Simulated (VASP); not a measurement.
## CoSi2: energy above the fitted minimum against volume, fitted and tested on a withheld row

The database entry behind the starting cell differs from later determinations by our own check (0.1 to 0.3 % short, probably kX units), so it need not match the best structure at ambient conditions.

System: CoSi2, 1 Co and 2 Si in the cell, space group Fm-3m. From the study “CoSi2 with SCAN: from relaxation to properties”.

Method: Birch-Murnaghan fit, SCAN; plane waves and PAW (VASP 6.6.1). At SCAN the magnetic starts gave no state below the non-magnetic one; other levels were not tested for magnetism. The k-sampling is coarse for a metal, so the Fermi level, pressures and the shape of the cell carry errors. With an odd electron count and no spin the cell is a metal by construction. No search among competing phases was made, and a listed structure need not be the one stable at ambient conditions. All values are for a static lattice at zero temperature.

Computed values, one withheld:

| volume (Å³/atom) | energy above the fitted minimum (eV/atom) |
| --- | --- |
| 11.656 | 0.03083 |
| 11.903 | 0.01313 |
| 12.152 | 0.00309 |
| 12.399 | -0.00002 |
| 12.648 | ? |
| 12.896 | 0.01142 |
| 13.143 | 0.02468 |

Q: What energy above the fitted minimum should the row at volume = 12.648 Å³/atom hold? Fit a suitable law to the other rows.

**Law.** Energy against volume follows the Birch–Murnaghan form, which is a polynomial in the Eulerian strain: third order, a cubic in t = (V/12.399)^(−2/3) − 1. In symbols, E = c0 + c1 t + c2 t² + c3 t³, with energy above the fitted minimum in eV/atom.

**Fit.** Least squares on 6 rows gives c0 = -3.0570e-5, c1 = -0.0029284, c2 = 17.2122 and c3 = 7.1833.

| volume (Å³/atom) | t | computed | fit | computed − fit |
| --- | --- | --- | --- | --- |
| 11.656 | 0.042057 | 0.03083 | 0.030825 | 0.000005 |
| 11.903 | 0.027591 | 0.01313 | 0.013142 | -0.000012 |
| 12.152 | 0.013505 | 0.00309 | 0.003087 | 0.000003 |
| 12.399 | 0 | -0.00002 | -0.000031 | 0.000011 |
| 12.896 | -0.025861 | 0.01142 | 0.011432 | -0.000012 |
| 13.143 | -0.038104 | 0.02468 | 0.024674 | 0.000006 |

The slope vanishes at t = 8.51e-5, so the minimum lies at V = 12.399 × (1 + t)^(−3/2) = 12.4 Å³/atom. There B = V d²E/dV² = (4/9)(1 + t)² (d²E/dt²) / V = 198 GPa.

**Prediction.** At volume = 12.648 Å³/atom, t = -0.013168, so the law predicts 0.002976 eV/atom. The computed value is 0.00303 eV/atom, 0.000054 above the prediction. The row lies between fitted rows, so this is an interpolation. The miss is 6.1 times the rms residual of the fit, 0.000009.

Measured cost of this study's runs, whether or not they are used above (VASP, SCAN, spin-polarised, CoSi2, cutoff 400 eV), all on 8 MPI ranks of Intel Xeon 6975P-C (Granite Rapids), shared host:

| run | atoms | k-mesh | runs | wall time |
| --- | --- | --- | --- | --- |
| SCF | 3 | 7×7×7 | 9 | 8.6 to 14 s each |
| SCF | 6 | 7×7×7 | 1 | 71 s |
| SCF | 6 | 6×6×4 | 1 | 74 s |
| cell relaxation | 3 | 7×7×7 | 2 | 14 to 69 s each |
| SCF and bands | 3 | 7×7×7 | 1 | 35 s |
| SCF and DOS | 3 | 11×11×11 | 1 | 24 s |

[Hosts, paths, dates, database ids (printed as entryN), source tags and the programs' standing remarks are cut or masked in the printed files.]

[A measured line is paired with the nearest computed mode of its activity, which favours agreement.]

[In band tables of VASP the shares of atoms and orbitals are scaled to a sum of 1 inside the atoms' spheres.]
